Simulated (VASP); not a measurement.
# Band-edge properties of Rb2O (R-3m), part 6 of 10

Aim: the gap of Rb2O, the masses at its band edges and their response to strain. The start is a computed cell from the Materials Project.

VASP 6.6.1, plane waves and PAW; the level of theory is named at each step.

So far, least gap on mesh and path (eV): step 3 (bands on a dense mesh, LDA) 0.357; step 5 (bands with spin-orbit coupling, LDA, spin-orbit coupling) 0.355; step 8 (bands on the mesh of the strain series, LDA) 0.356; step 10 (bands of the strained cell, strain hydrostatic -0.5 %, LDA) 0.369.

## (11) Strained cell, atoms relaxed, strain hydrostatic 0.5 %

Level of this step: LDA; plane waves and PAW (Rb_sv, O) (VASP).

The input, INCAR:

```
SYSTEM = Rb2O
PREC = Accurate
ENCUT = 520
EDIFF = 1E-06
NELM = 100
ISMEAR = 0
SIGMA = 0.02
LREAL = .FALSE.
ALGO = Normal
GGA = CA
NBANDS = 18
LORBIT = 11
LWAVE = .FALSE.
LCHARG = .FALSE.
KPAR = 4
IBRION = 2
NSW = 30
ISIF = 2
EDIFFG = -0.003
```

The input, POSCAR:

```
Rb2O
1.0
    2.1733004209      1.2547555831      5.9686829400
   -2.1733004209      1.2547555831      5.9686829400
    0.0000000000     -2.5095111662      5.9686829400
Rb O
2 1
Direct
    0.2671446482      0.2671446482      0.2671446482
    0.7328553518      0.7328553518      0.7328553518
    0.0000000000      0.0000000000      0.0000000000
```

The input, KPOINTS:

```
Automatic mesh
0
Gamma
8 8 8
0 0 0
```

PAW data sets: Rb_sv and O (LDA family, release 64).

The run is started by

```
$ mpirun -np 4 vasp_std
```

The program printed:

```text
[... set-up lines as in an earlier step ...]
 entering main loop
       N       E                     dE             d eps       ncg     rms          rms(c)
DAV:   1     0.132706942458E+03    0.13271E+03   -0.10815E+04  2340   0.115E+03
DAV:   2    -0.684108789933E+01   -0.13955E+03   -0.13691E+03  3160   0.231E+02
DAV:   3    -0.163856447211E+02   -0.95446E+01   -0.95250E+01  3430   0.605E+01
DAV:   4    -0.165520610032E+02   -0.16642E+00   -0.16632E+00  3304   0.687E+00
[...]
DAV:  15    -0.108124019281E+02    0.54804E-04   -0.40547E-04  2544   0.624E-02    0.243E-03
DAV:  16    -0.108124029404E+02   -0.10123E-05   -0.10254E-05  2804   0.147E-02    0.370E-03
DAV:  17    -0.108124028399E+02    0.10051E-06   -0.63688E-07  1558   0.375E-03
   1 F= -.10812403E+02 E0= -.10812403E+02  d E =-.108124E+02
[...]
2 F= -.10812600E+02 E0= -.10812600E+02  d E =-.197291E-03
[...]
3 F= -.10813003E+02 E0= -.10813003E+02  d E =-.600115E-03
[...]
4 F= -.10812961E+02 E0= -.10812961E+02  d E =-.558081E-03
[...]
5 F= -.10813124E+02 E0= -.10813124E+02  d E =-.720985E-03
[...]
reached required accuracy - stopping structural energy minimisation
```

It took 77 s on 4 MPI ranks of Intel Xeon 6975P-C (Granite Rapids), shared host; peak memory 1.3 GiB.

Parts of OUTCAR (step 11):

```text
  Total       -1.2921076     -1.2921076     -0.4585855      0.0000000      0.0000000      0.0000000
  in kB      -21.1982792    -21.1982792     -7.5235397      0.0000000      0.0000000      0.0000000
  external PRESSURE =     -16.6400327 kB  Pullay stress =       0.0000000 kB

 POSITION                                       TOTAL-FORCE (eV/Angst)
 -----------------------------------------------------------------------------------
      0.00000      0.00000      4.79868         0.000000      0.000000      0.000888
      0.00000      0.00000     13.10737         0.000000     -0.000000     -0.000888
      0.00000      0.00000      0.00000         0.000000      0.000000      0.000000
 -----------------------------------------------------------------------------------
    total drift:                                0.000000      0.000000      0.000000

  FREE ENERGIE OF THE ION-ELECTRON SYSTEM (eV)
  ---------------------------------------------------
  free  energy   TOTEN  =       -10.8131238247 eV

  energy  without entropy=      -10.8131238247  energy(sigma->0) =      -10.81312382

[... 2 parts as in an earlier step ...]

[... 2 further parts left out ...]
[key lines of the parts left out:]
E-fermi :   0.1389
```

The steps of the relaxation:

| step | energy less that of the first step (eV) | largest force (eV/Å) |
| --- | --- | --- |
| 1 | 0.0000 | 0.0469 |
| 2 | -0.0002 | 0.0403 |
| 3 | -0.0006 | 0.0189 |
| 4 | -0.0006 | 0.0229 |
| 5 | -0.0007 | 0.0009 |

The atoms that moved most (Å):

| atom | dx | dy | dz | length |
| --- | --- | --- | --- | --- |
| Rb2 | 0.000 | 0.000 | -0.015 | 0.015 |
| Rb1 | 0.000 | 0.000 | 0.015 | 0.015 |

The relaxed structure:

```cif
data_structure
_symmetry_space_group_name_H-M 'P 1'
_symmetry_Int_Tables_number 1
_cell_length_a 6.4748
_cell_length_b 6.4748
_cell_length_c 6.4748
_cell_angle_alpha 39.225
_cell_angle_beta 39.225
_cell_angle_gamma 39.225
_cell_volume 97.66
loop_
_atom_site_label
_atom_site_type_symbol
_atom_site_fract_x
_atom_site_fract_y
_atom_site_fract_z
_atom_site_occupancy
Rb1 Rb 0.26799 0.26799 0.26799 1
Rb2 Rb 0.73201 0.73201 0.73201 1
O3 O 0.00000 0.00000 0.00000 1
```

The relaxation ends 0.2 meV an atom lower, with a largest force of 8.9e-4 eV/Å.

## (12) Bands of the strained cell, strain hydrostatic 0.5 %

Edit INCAR of step 11 so:

```diff
@@ -10,3 +10,3 @@
 GGA = CA
-NBANDS = 18
+NBANDS = 25
 LORBIT = 11
@@ -15,5 +15,2 @@
 KPAR = 4
-IBRION = 2
-NSW = 30
 ISIF = 2
-EDIFFG = -0.003
```

The input, POSCAR:

```
Rb2O
1.0
    2.1733004209      1.2547555831      5.9686829400
   -2.1733004209      1.2547555831      5.9686829400
    0.0000000000     -2.5095111662      5.9686829400
Rb O
2 1
Direct
    0.2679920745      0.2679920745      0.2679920745
    0.7320079255      0.7320079255      0.7320079255
    0.0000000000      0.0000000000      0.0000000000
```

KPOINTS is that of step 11.

The input, KPOINTS_OPT:

```
Line mode
16
Line-mode
Reciprocal
  0.00000000   0.00000000   0.00000000 GAMMA
  0.50000000   0.00000000   0.00000000 L

  0.50000000   0.00000000   0.00000000 L
  0.50000000   0.19612919  -0.19612919 B1

  0.80387081   0.50000000   0.19612919 B
  0.50000000   0.50000000   0.50000000 Z

  0.50000000   0.50000000   0.50000000 Z
  0.00000000   0.00000000   0.00000000 GAMMA

  0.00000000   0.00000000   0.00000000 GAMMA
  0.34806460   0.00000000  -0.34806460 X

  0.65193540   0.34806460   0.00000000 Q
  0.50000000   0.50000000   0.00000000 F

  0.50000000   0.50000000   0.00000000 F
  0.65193540   0.65193540   0.19612919 P1

  0.65193540   0.65193540   0.19612919 P1
  0.50000000   0.50000000   0.50000000 Z

  0.50000000   0.00000000   0.00000000 L
  0.80387081   0.34806460   0.34806460 P
```

The run is started by

```
$ mpirun -np 4 vasp_std
```

The program printed:

```text
[... set-up lines as in an earlier step ...]
 entering main loop
       N       E                     dE             d eps       ncg     rms          rms(c)
DAV:   1     0.117359385220E+03    0.11736E+03   -0.10308E+04  3250   0.825E+02
DAV:   2    -0.965320701942E+01   -0.12701E+03   -0.12117E+03  4591   0.187E+02
DAV:   3    -0.164562382421E+02   -0.68030E+01   -0.67718E+01  4468   0.401E+01
DAV:   4    -0.165764172009E+02   -0.12018E+00   -0.12009E+00  4634   0.407E+00
[...]
DAV:  15    -0.108131235130E+02    0.83155E-04   -0.37275E-04  4006   0.508E-02    0.853E-03
DAV:  16    -0.108131246248E+02   -0.11118E-05   -0.11245E-05  3627   0.133E-02    0.626E-03
DAV:  17    -0.108131242158E+02    0.40902E-06   -0.76137E-07  2274   0.263E-03
   1 F= -.10813124E+02 E0= -.10813124E+02  d E =-.426206E-35
 Start KPOINTS_OPT (optional k-point list driver)
k-point batch [1-65\144]
       N       E                     dE             ncg
DAV:   1    -0.910013649676E+04   -0.36133E+05     3250
DAV:   2    -0.164240783844E+05   -0.73239E+04     4249
DAV:   3    -0.169679776536E+05   -0.54390E+03     4885
DAV:   4    -0.169788538428E+05   -0.10876E+02     4366
DAV:   5    -0.169789977057E+05   -0.14386E+00     4514
DAV:   6    -0.169790001298E+05   -0.24240E-02     4351
DAV:   7    -0.169790001556E+05   -0.25798E-04     3961
DAV:   8    -0.169790001559E+05   -0.26450E-06     2707
[...]
k-point batch [131-144\144]
       N       E                     dE             ncg
DAV:   1     0.312838955481E+05   -0.11766E+05      700
DAV:   2     0.297318061902E+05   -0.15521E+04      961
DAV:   3     0.296194305633E+05   -0.11238E+03      990
DAV:   4     0.296166520968E+05   -0.27785E+01      984
DAV:   5     0.296165976485E+05   -0.54448E-01      967
DAV:   6     0.296165958258E+05   -0.18226E-02     1080
DAV:   7     0.296165958205E+05   -0.53448E-05      839
DAV:   8     0.296165958204E+05   -0.77292E-07      680
```

Wall time 81 s (4 MPI ranks); peak memory 1.5 GiB.

Parts of OUTCAR (step 12):

```text
  Total       -1.2785494     -1.2785494     -0.4409150      0.0000000      0.0000000      0.0000000
  in kB      -20.9758427    -20.9758427     -7.2336383      0.0000000      0.0000000      0.0000000
  external PRESSURE =     -16.3951079 kB  Pullay stress =       0.0000000 kB

 POSITION                                       TOTAL-FORCE (eV/Angst)
 -----------------------------------------------------------------------------------
      0.00000      0.00000      4.79868         0.000000      0.000000      0.001214
      0.00000      0.00000     13.10737         0.000000     -0.000000     -0.001214
      0.00000      0.00000      0.00000         0.000000     -0.000000     -0.000000
 -----------------------------------------------------------------------------------
    total drift:                               -0.000000     -0.000000      0.000000

  FREE ENERGIE OF THE ION-ELECTRON SYSTEM (eV)
  ---------------------------------------------------
  free  energy   TOTEN  =       -10.8131242158 eV

  energy  without entropy=      -10.8131242158  energy(sigma->0) =      -10.81312422

[... 2 parts as in an earlier step ...]

[... 1 further part left out ...]
[key lines of the parts left out:]
E-fermi :   0.1569
```

Electronic bands along the path, in eV, zero at the valence-band top; v1 is the highest filled band, c1 the lowest empty one:

| point | v3 | v2 | v1 | c1 | c2 | c3 | c4 |
| --- | --- | --- | --- | --- | --- | --- | --- |
| Γ | -0.81 | -0.48 | -0.48 | 0.35 | 4.52 | 5.55 | 5.55 |
| 0.53 of the way | -0.67 | -0.40 | -0.28 | 1.54 | 4.40 | 4.72 | 5.89 |
| L | -0.54 | -0.13 | -0.04 | 2.67 | 3.31 | 4.47 | 5.79 |
| 0.47 of the way | -0.38 | -0.17 | -0.10 | 2.74 | 3.35 | 4.73 | 5.00 |
| B1 | -0.30 | -0.23 | -0.12 | 2.96 | 3.56 | 3.76 | 5.28 |
| jump to B | -0.30 | -0.23 | -0.12 | 2.96 | 3.56 | 3.76 | 5.28 |
| 0.53 of the way | -0.69 | -0.44 | -0.26 | 2.02 | 4.17 | 4.41 | 5.02 |
| Z | -0.99 | -0.46 | -0.46 | 1.84 | 3.26 | 5.13 | 6.18 |
| 0.53 of the way | -0.91 | -0.47 | -0.47 | 0.87 | 4.26 | 5.67 | 5.79 |
| Γ | -0.81 | -0.48 | -0.48 | 0.35 | 4.52 | 5.55 | 5.55 |
| 0.47 of the way | -0.60 | -0.52 | -0.21 | 1.64 | 4.42 | 4.81 | 5.21 |
| X | -0.28 | -0.22 | -0.13 | 2.94 | 3.53 | 3.83 | 5.34 |
| jump to Q | -0.28 | -0.22 | -0.13 | 2.94 | 3.53 | 3.83 | 5.34 |
| 0.47 of the way | -0.55 | -0.18 | -0.04 | 2.77 | 3.50 | 3.80 | 5.62 |
| F | -0.71 | -0.14 | 0.00 | 2.59 | 3.39 | 3.92 | 5.79 |
| 0.53 of the way | -0.69 | -0.14 | -0.01 | 2.58 | 3.40 | 3.96 | 5.74 |
| P1 | -0.66 | -0.15 | -0.02 | 2.56 | 3.42 | 4.05 | 5.64 |
| 0.47 of the way | -0.74 | -0.35 | -0.30 | 2.00 | 4.07 | 4.51 | 5.03 |
| Z | -0.99 | -0.46 | -0.46 | 1.84 | 3.26 | 5.13 | 6.18 |
| jump to L | -0.54 | -0.13 | -0.04 | 2.67 | 3.31 | 4.47 | 5.79 |
| 0.47 of the way | -0.57 | -0.14 | -0.04 | 2.63 | 3.34 | 4.34 | 5.66 |
| P | -0.66 | -0.15 | -0.02 | 2.56 | 3.42 | 4.05 | 5.64 |

Of the projections kept (Rb, O), the largest for each band there; the rest of the weight can lie on other orbitals:

| point | v3 | v2 | v1 | c1 | c2 | c3 | c4 |
| --- | --- | --- | --- | --- | --- | --- | --- |
| Γ | O 0.93 | O 0.92 | O 0.92 | Rb 0.84 | O 0.59 | Rb 1.00 | Rb 1.00 |
| L | O 0.91 | O 0.91 | O 0.91 | Rb 0.79 | Rb 0.97 | Rb 0.99 | Rb 0.58 |
| B1 | O 0.91 | O 0.90 | O 0.92 | Rb 0.94 | Rb 0.91 | Rb 0.70 | Rb 0.93 |
| B | O 0.91 | O 0.90 | O 0.92 | Rb 0.94 | Rb 0.91 | Rb 0.70 | Rb 0.93 |
| Z | O 0.89 | O 0.92 | O 0.92 | O 0.63 | Rb 0.76 | Rb 0.72 | Rb 1.00 |
| Γ | O 0.93 | O 0.92 | O 0.92 | Rb 0.84 | O 0.59 | Rb 1.00 | Rb 1.00 |

The electronic bands as a text plot (rows in eV, shown from -1.0 to 6.3 only; labels by their first letter):

```
    6.2 |   + ++   ++++++++   ++++ +        +++      +++   +++ ++
    5.9 |   ++++++           +    +            ++++++
    5.6 |+++      +               ++++++        +++  ++   +   +++
    5.3 |  +       +  ++++  +   ++      +++   ++       +     +
    5.0 |   +       ++    +    +         + +++          ++  +
    4.7 |    +     ++      + ++      +    +             +  +
    4.4 |++++++++++  +    + +      ++ ++++++++         + ++   ++
    4.1 |      +      +  ++++     +         + +    ++++  ++     +
    3.7 |              +++   +   +           + ++++    ++
    3.4 |       ++++++++      +++             ++ ++++++    ++ +++
    3.1 |                                                    +
    2.8 |          ++++++                     ++++
    2.5 |       +++      +                  ++    +++++       +++
    2.2 |      +          ++                           ++
    1.9 |     +             +++++         ++             +++++
    1.6 |    +
    1.3 |   +                    +      ++
    1.0 |                         +
    0.7 | ++                       +   +
    0.4 |+                          +++
    0.1 |        **                              ******       ***
   -0.2 |   *****************           *******************   ***
   -0.5 |***********    ********************    ***  ***  *******
   -0.8 |****               ************           **   ******
         Γ       L    B|B       Z    Γ        X|Q  F P      Z|L P
```

The path shows an indirect gap of 0.35 eV (valence top at F, conduction bottom at Γ). The least direct gap is 0.83 eV.

## (13) Strained cell, atoms relaxed, strain along x -0.5 %

Edit INCAR of step 12 so:

```diff
@@ -10,3 +10,3 @@
 GGA = CA
-NBANDS = 25
+NBANDS = 18
 LORBIT = 11
@@ -15,2 +15,5 @@
 KPAR = 4
+IBRION = 2
+NSW = 30
 ISIF = 2
+EDIFFG = -0.003
```

The input, POSCAR:

```
Rb2O
1.0
    2.1516755411      1.2485130180      5.9389880000
   -2.1516755411      1.2485130180      5.9389880000
    0.0000000000     -2.4970260360      5.9389880000
Rb O
2 1
Direct
    0.2671446482      0.2671446482      0.2671446482
    0.7328553518      0.7328553518      0.7328553518
    0.0000000000      0.0000000000      0.0000000000
```

KPOINTS is that of step 12.

The run is started by

```
$ mpirun -np 4 vasp_std
```

The program printed:

```text
[... set-up lines as in an earlier step ...]
 entering main loop
       N       E                     dE             d eps       ncg     rms          rms(c)
DAV:   1     0.132408869175E+03    0.13241E+03   -0.10753E+04  5400   0.115E+03
DAV:   2    -0.732880633067E+01   -0.13974E+03   -0.13551E+03  7484   0.232E+02
DAV:   3    -0.164176787975E+02   -0.90889E+01   -0.90708E+01  7596   0.594E+01
DAV:   4    -0.165852046980E+02   -0.16753E+00   -0.16744E+00  7916   0.672E+00
[...]
DAV:  15    -0.108330439069E+02    0.66594E-04   -0.50417E-04  5874   0.707E-02    0.243E-03
DAV:  16    -0.108330450415E+02   -0.11347E-05   -0.11834E-05  6470   0.164E-02    0.326E-03
DAV:  17    -0.108330449812E+02    0.60374E-07   -0.61604E-07  3804   0.382E-03
   1 F= -.10833045E+02 E0= -.10833045E+02  d E =-.108330E+02
[...]
2 F= -.10833068E+02 E0= -.10833068E+02  d E =-.234217E-04
[...]
3 F= -.10833115E+02 E0= -.10833115E+02  d E =-.699592E-04
[...]
4 F= -.10833102E+02 E0= -.10833102E+02  d E =-.565970E-04
[...]
5 F= -.10833127E+02 E0= -.10833127E+02  d E =-.817211E-04
[...]
reached required accuracy - stopping structural energy minimisation
```

Wall time 2.6 min (4 MPI ranks); peak memory 1.7 GiB; 9.5 min of CPU time.

From OUTCAR (step 13):

```text
  Total       -1.1153339     -1.1731601     -0.4562081      0.0000000     -0.0025441      0.0000000
  in kB      -18.6673181    -19.6351543     -7.6355441      0.0000000     -0.0425800      0.0000000
  external PRESSURE =     -15.3126721 kB  Pullay stress =       0.0000000 kB

 POSITION                                       TOTAL-FORCE (eV/Angst)
 -----------------------------------------------------------------------------------
      0.00000      0.00000      4.75465        -0.000000      0.000062      0.000240
      0.00000     -0.00000     13.06232        -0.000000     -0.000062     -0.000240
      0.00000     -0.00000      0.00000         0.000000     -0.000000     -0.000000
 -----------------------------------------------------------------------------------
    total drift:                                0.000000     -0.000000      0.000000

  FREE ENERGIE OF THE ION-ELECTRON SYSTEM (eV)
  ---------------------------------------------------
  free  energy   TOTEN  =       -10.8331267023 eV

  energy  without entropy=      -10.8331267023  energy(sigma->0) =      -10.83312670

[... 1 part as in an earlier step ...]

[... 3 further parts left out ...]
[key lines of the parts left out:]
E-fermi :   0.1416
```

The run keeps the 4 symmetry operations of its start, so it cannot find a distortion of lower symmetry.

Relaxation path:

| step | energy less that of the first step (eV) | largest force (eV/Å) |
| --- | --- | --- |
| 1 | 0.0000 | 0.0162 |
| 2 | 0.0000 | 0.0137 |
| 3 | -0.0001 | 0.0063 |
| 4 | -0.0001 | 0.0091 |
| 5 | -0.0001 | 0.0002 |

The relaxed structure:

```
Rb O
1.0
     2.15168    1.24851    5.93899
    -2.15168    1.24851    5.93899
     0.00000   -2.49703    5.93899
Rb O
2 1
Direct
  0.26686 0.26686 0.26686
  0.73314 0.73314 0.73314
  0.00000 0.00000 0.00000
```

First to last step the energy falls by 0.000 eV; the largest move, 0.005 Å, is that of Rb1 and 1 other atom alike.

## (14) Bands of the strained cell, strain along x -0.5 %

Edit INCAR of step 13 so:

```diff
@@ -10,3 +10,3 @@
 GGA = CA
-NBANDS = 18
+NBANDS = 25
 LORBIT = 11
@@ -15,5 +15,2 @@
 KPAR = 4
-IBRION = 2
-NSW = 30
 ISIF = 2
-EDIFFG = -0.003
```

The input, POSCAR:

```
Rb2O
1.0
    2.1516755411      1.2485130180      5.9389880000
   -2.1516755411      1.2485130180      5.9389880000
    0.0000000000     -2.4970260360      5.9389880000
Rb O
2 1
Direct
    0.2668611763      0.2668611763      0.2668593293
    0.7331388237      0.7331388237      0.7331406707
    0.0000000000      0.0000000000      0.0000000000
```

KPOINTS is that of step 13.

The input, KPOINTS_OPT:

```
Line mode
16
Line-mode
Reciprocal
  0.00000000   0.00000000   0.00000000 GAMMA
  0.50000000   0.50000000   1.00000000 Y

  0.50000000   0.50000000   1.00000000 Y
  0.69612919   0.69612919   1.10774161 F

  0.69612919   0.69612919   1.10774161 F
  0.00000000   0.00000000   0.50000000 L

  0.00000000   0.00000000   0.50000000 L
  0.19666656  -0.19666656   0.50000000 I

 -0.19666656  -0.80333344  -0.50000000 I1
 -0.50000000  -0.50000000  -0.50000000 Z

 -0.50000000  -0.50000000  -0.50000000 Z
 -0.69612919  -0.69612919  -0.10774161 F1

  0.50000000   0.50000000   1.00000000 Y
  0.60916064   0.39083936   1.00000000 X1

  0.39083936  -0.39083936   0.00000000 X
  0.00000000   0.00000000   0.00000000 GAMMA

  0.00000000   0.00000000   0.00000000 GAMMA
  0.50000000   0.00000000   0.50000000 N

  0.00000000  -0.50000000   0.00000000 M
  0.00000000   0.00000000   0.00000000 GAMMA
```

The run is started by

```
$ mpirun -np 4 vasp_std
```

The program printed:

```text
[... set-up lines as in an earlier step ...]
 entering main loop
       N       E                     dE             d eps       ncg     rms          rms(c)
DAV:   1     0.117471526694E+03    0.11747E+03   -0.10314E+04  7500   0.828E+02
DAV:   2    -0.953200889271E+01   -0.12700E+03   -0.12147E+03 10589   0.187E+02
DAV:   3    -0.164627251151E+02   -0.69307E+01   -0.68972E+01 10468   0.400E+01
DAV:   4    -0.165787540856E+02   -0.11603E+00   -0.11595E+00 10593   0.405E+00
[...]
DAV:  15    -0.108331260196E+02    0.54472E-04   -0.25854E-04  9185   0.432E-02    0.530E-03
DAV:  16    -0.108331271535E+02   -0.11339E-05   -0.72423E-06  8390   0.113E-02    0.515E-03
DAV:  17    -0.108331266051E+02    0.54841E-06   -0.15254E-06  4951   0.316E-03
   1 F= -.10833127E+02 E0= -.10833127E+02  d E =-.288152E-27
 Start KPOINTS_OPT (optional k-point list driver)
k-point batch [1-150\160]
       N       E                     dE             ncg
DAV:   1    -0.210842978596E+05   -0.10553E+06     7500
DAV:   2    -0.376936428068E+05   -0.16609E+05     9958
DAV:   3    -0.388729843925E+05   -0.11793E+04    10961
DAV:   4    -0.389014365728E+05   -0.28452E+02    10383
DAV:   5    -0.389019448524E+05   -0.50828E+00    10573
DAV:   6    -0.389019534128E+05   -0.85603E-02    10828
DAV:   7    -0.389019534597E+05   -0.46947E-04     9202
DAV:   8    -0.389019534603E+05   -0.57733E-06     6658
k-point batch [151-160\160]
       N       E                     dE             ncg
DAV:   1     0.811652896749E+05   -0.29368E+04      500
DAV:   2     0.800048465691E+05   -0.11604E+04      649
DAV:   3     0.799277755188E+05   -0.77071E+02      718
DAV:   4     0.799258348805E+05   -0.19406E+01      696
DAV:   5     0.799257807503E+05   -0.54130E-01      696
DAV:   6     0.799257802426E+05   -0.50764E-03      672
DAV:   7     0.799257802364E+05   -0.61917E-05      584
DAV:   8     0.799257802364E+05   -0.31723E-07      432
```

Run time: 2.9 min. Hardware: 4 MPI ranks; peak memory 2.4 GiB.

Parts of OUTCAR (step 14):

```text
  Total       -1.1039406     -1.1617479     -0.4439054      0.0000000     -0.0025878      0.0000000
  in kB      -18.4766280    -19.4441479     -7.4296349      0.0000000     -0.0433117      0.0000000
  external PRESSURE =     -15.1168036 kB  Pullay stress =       0.0000000 kB

 POSITION                                       TOTAL-FORCE (eV/Angst)
 -----------------------------------------------------------------------------------
      0.00000      0.00000      4.75465         0.000000      0.000069      0.000634
      0.00000     -0.00000     13.06232         0.000000     -0.000069     -0.000634
      0.00000      0.00000      0.00000         0.000000      0.000000      0.000000
 -----------------------------------------------------------------------------------
    total drift:                               -0.000000      0.000000     -0.000000

  FREE ENERGIE OF THE ION-ELECTRON SYSTEM (eV)
  ---------------------------------------------------
  free  energy   TOTEN  =       -10.8331266051 eV

  energy  without entropy=      -10.8331266051  energy(sigma->0) =      -10.83312661

[... 1 part as in an earlier step ...]

[... 2 further parts left out ...]
[key lines of the parts left out:]
E-fermi :   0.1861
```

The path was typed for another setting of this lattice: F, F1, X, X1 and Y lie outside the first zone, so these labels don't mark the standard points and true extrema may be missed.

[end of part 6 of 10]

[Lines on the potential files, build, host, timing and source positions are cut from VASP's logs without a mark.]

[Logs are printed without paths, hosts, clocks, repeated set-up lines and the standing remarks that a program may print on its own settings, such as how far it seeks lower states.]

[Hosts, paths, dates, database ids (printed as entryN), source tags and the programs' standing remarks are cut or masked in the printed files.]

[In band tables of VASP the shares of atoms and orbitals are scaled to a sum of 1 inside the atoms' spheres.]

[Gaps and slopes under strain along one axis are those of the sampled path and mesh points; where strain splits equal valleys, another of them can be the edge.]
